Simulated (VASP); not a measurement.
# YTe (Fm-3m) in VASP: notebook, part 2 of 3

VASP 6.6.1. Earlier steps stand in the parts before.

**3. Electric field gradients, PBEsol (28.87 Å³/atom)**

This run uses another cell than the first one, of 28.87 Å³/atom.

Contents of INCAR:

```
PREC     = Accurate       # precision mode
ENCUT    = 520            # plane-wave cutoff, eV
EDIFF    = 1E-8           # SCF threshold, eV
ISMEAR   = -1             # smearing method
SIGMA    = 0.05           # smearing width, eV
LREAL    = F              # projectors in reciprocal space
LASPH    = T              # aspherical terms in the spheres
NELM     = 80             # most SCF steps
ALGO     = Normal         # electronic algorithm
ISIF     = 2              # what is computed and relaxed
LWAVE    = F              # write WAVECAR
LCHARG   = F              # write CHGCAR
GGA      = PS             # functional
LEFG     = T            
NBANDS   = 16             # bands
```

Contents of KPOINTS:

```
regular mesh
0
Gamma
  12 12 12
```

Contents of POSCAR:

```
YTe
1.0
    0.0000000000      3.0676827074      3.0676827074
    3.0676827074      0.0000000000      3.0676827074
    3.0676827074      3.0676827074      0.0000000000
Y Te
1 1
Direct
    0.0000000000      0.0000000000      0.0000000000
    0.5000000000      0.5000000000      0.5000000000
```

Potentials or basis: VASP PAW PBE potentials, release 64 (Y_sv, Te).

Run with:

```sh
> cat potpaw_PBE.64/Y_sv/POTCAR potpaw_PBE.64/Te/POTCAR > POTCAR
> mpirun -np 1 vasp_std > vasp.out
```

OUTCAR:

```text
PREC = Accurate
   ENCUT = 520
   EDIFF = 1E-8
   ISMEAR = -1
   LREAL = F
   LASPH = T
   NELM = 80
   ISIF = 2
   GGA = PS

 ion  position               nearest neighbor table
   1  0.000  0.000  0.000-   2 3.07   2 3.07   2 3.07   2 3.07   2 3.07   2 3.07
   2  0.500  0.500  0.500-   1 3.07   1 3.07   1 3.07   1 3.07   1 3.07   1 3.07

  LATTYP: Found a face centered cubic cell.
 ALAT       =     6.1353654148

  Lattice vectors:

 A1 = (   0.0000000000,   3.0676827074,   3.0676827074)
 A2 = (   3.0676827074,   0.0000000000,   3.0676827074)
 A3 = (   3.0676827074,   3.0676827074,   0.0000000000)

Analysis of symmetry for initial positions (statically):
=====================================================================
 Subroutine PRICEL returns:
 Original cell was already a primitive cell.

 Routine SETGRP: Setting up the symmetry group for a
 face centered cubic supercell.

 Subroutine GETGRP returns: Found 48 space group operations
 (whereof 48 operations were pure point group operations)
 out of a pool of 48 trial point group operations.

The static configuration has the point symmetry O_h .

Analysis of symmetry for dynamics (positions and initial velocities):
=====================================================================
 Subroutine PRICEL returns:
 Original cell was already a primitive cell.

 Routine SETGRP: Setting up the symmetry group for a
 face centered cubic supercell.

 Subroutine GETGRP returns: Found 48 space group operations
 (whereof 48 operations were pure point group operations)
 out of a pool of 48 trial point group operations.

The dynamic configuration has the point symmetry O_h .

[... 156 lines left out ...]
      3     -17.0392      2.00000
      4     -17.0392      2.00000
      5      -6.4789      2.00000
      6       4.5071      2.00000
[... 433 lines left out ...]
      3     -17.0674      2.00000
      4     -17.0496      2.00000
      5      -5.4279      2.00000
      6       0.7591      2.00000
[... 8 lines left out ...]
     15      12.6787      0.00000
     16      13.0301      0.00000

 [... further k-points ...]

------------------------ aborting loop because EDIFF is reached ----------------------------------------

  FORCE on cell =-STRESS in cart. coord.  units (eV):
  Direction    XX          YY          ZZ          XY          YZ          ZX
  --------------------------------------------------------------------------------------
  -------------------------------------------------------------------------------------
  Total       -0.6216769     -0.6216769     -0.6216769     -0.0000000      0.0000000      0.0000000
  in kB      -17.2509880    -17.2509880    -17.2509880     -0.0000000      0.0000000      0.0000000
  external PRESSURE =     -17.2509880 kB  Pullay stress =       0.0000000 kB

 VOLUME and BASIS-vectors are now :
 -----------------------------------------------------------------------------
  energy-cutoff  :      520.00
  volume of cell :       57.74
      direct lattice vectors                 reciprocal lattice vectors
     0.000000000  3.067682707  3.067682707    -0.162989477  0.162989477  0.162989477
     3.067682707  0.000000000  3.067682707     0.162989477 -0.162989477  0.162989477
     3.067682707  3.067682707  0.000000000     0.162989477  0.162989477 -0.162989477

 POSITION                                       TOTAL-FORCE (eV/Angst)
 -----------------------------------------------------------------------------------
      0.00000      0.00000      0.00000        -0.000000     -0.000000      0.000000
      3.06768      3.06768      3.06768         0.000000      0.000000     -0.000000
 -----------------------------------------------------------------------------------
    total drift:                                0.000000     -0.000000     -0.000000

  FREE ENERGIE OF THE ION-ELECTRON SYSTEM (eV)
  ---------------------------------------------------
  free  energy   TOTEN  =       -13.0900303563 eV

  energy  without entropy=      -13.0829471281  energy(sigma->0) =      -13.08648874

 Electric field gradients (V/A^2)
---------------------------------------------------------------------
 ion       V_xx      V_yy      V_zz      V_xy      V_xz      V_yz
---------------------------------------------------------------------
   1      -0.000    -0.000     0.000     0.000     0.000     0.000
   2       0.000    -0.000     0.000     0.000     0.000     0.000
---------------------------------------------------------------------

 Electric field gradients after diagonalization (V/A^2)
 (convention: |V_zz| > |V_xx| > |V_yy|)
----------------------------------------------------------------------
 ion       V_xx      V_yy      V_zz     asymmetry (V_yy - V_xx)/ V_zz
----------------------------------------------------------------------
   1      -0.000    -0.000     0.000       0.000
   2      -0.000    -0.000     0.000       0.000
----------------------------------------------------------------------

           NMR quadrupolar parameters

 Cq : quadrupolar parameter    Cq=e*Q*V_zz/h
 eta: asymmetry parameters     (V_yy - V_xx)/ V_zz
 Q  : nuclear electric quadrupole moment in mb (millibarn)
----------------------------------------------------------------------
 ion       Cq(MHz)       eta       Q (mb)
----------------------------------------------------------------------
   1       0.000       0.000       1.000
   2       0.000       0.000       1.000
----------------------------------------------------------------------
```

stdout:

```text
POSCAR found type information on POSCAR Y Te
 POSCAR found :  2 types and       2 ions
 scaLAPACK will be used
 -----------------------------------------------------------------------------
|                                                                             |
|                                                                             |
|     You enforced a specific xc type in the INCAR file but a different       |
|     I HOPE YOU KNOW WHAT YOU ARE DOING!                                     |
|                                                                             |
 -----------------------------------------------------------------------------

 LDA part: xc-table for (Slater+PW92), standard interpolation
 POSCAR, INCAR and KPOINTS ok, starting setup
 FFT: planning ... GRIDC
 FFT: planning ... GRID_SOFT
 FFT: planning ... GRID
 WAVECAR not read
 entering main loop
ion   1

ion   2
```

Run time: 1.9 min. Hardware: 1 thread of Intel Xeon 8259CL, shared host; peak memory 0.24 GiB.

What came out:

- Free energy: -13.0900 eV
- Pressure: -1.7 GPa
- Band gap on the k mesh: zero (an odd number of electrons rules out a gap without spin polarisation)
- Largest electric field gradient by atom: under 0.05 V/Å² on every atom

Caveat: the PAW data sets were made with another functional, which shifts forces and pressure a little; spin-orbit coupling is left out, which moves the levels of the heavy elements.

(Part 2 of 3 ends here.)
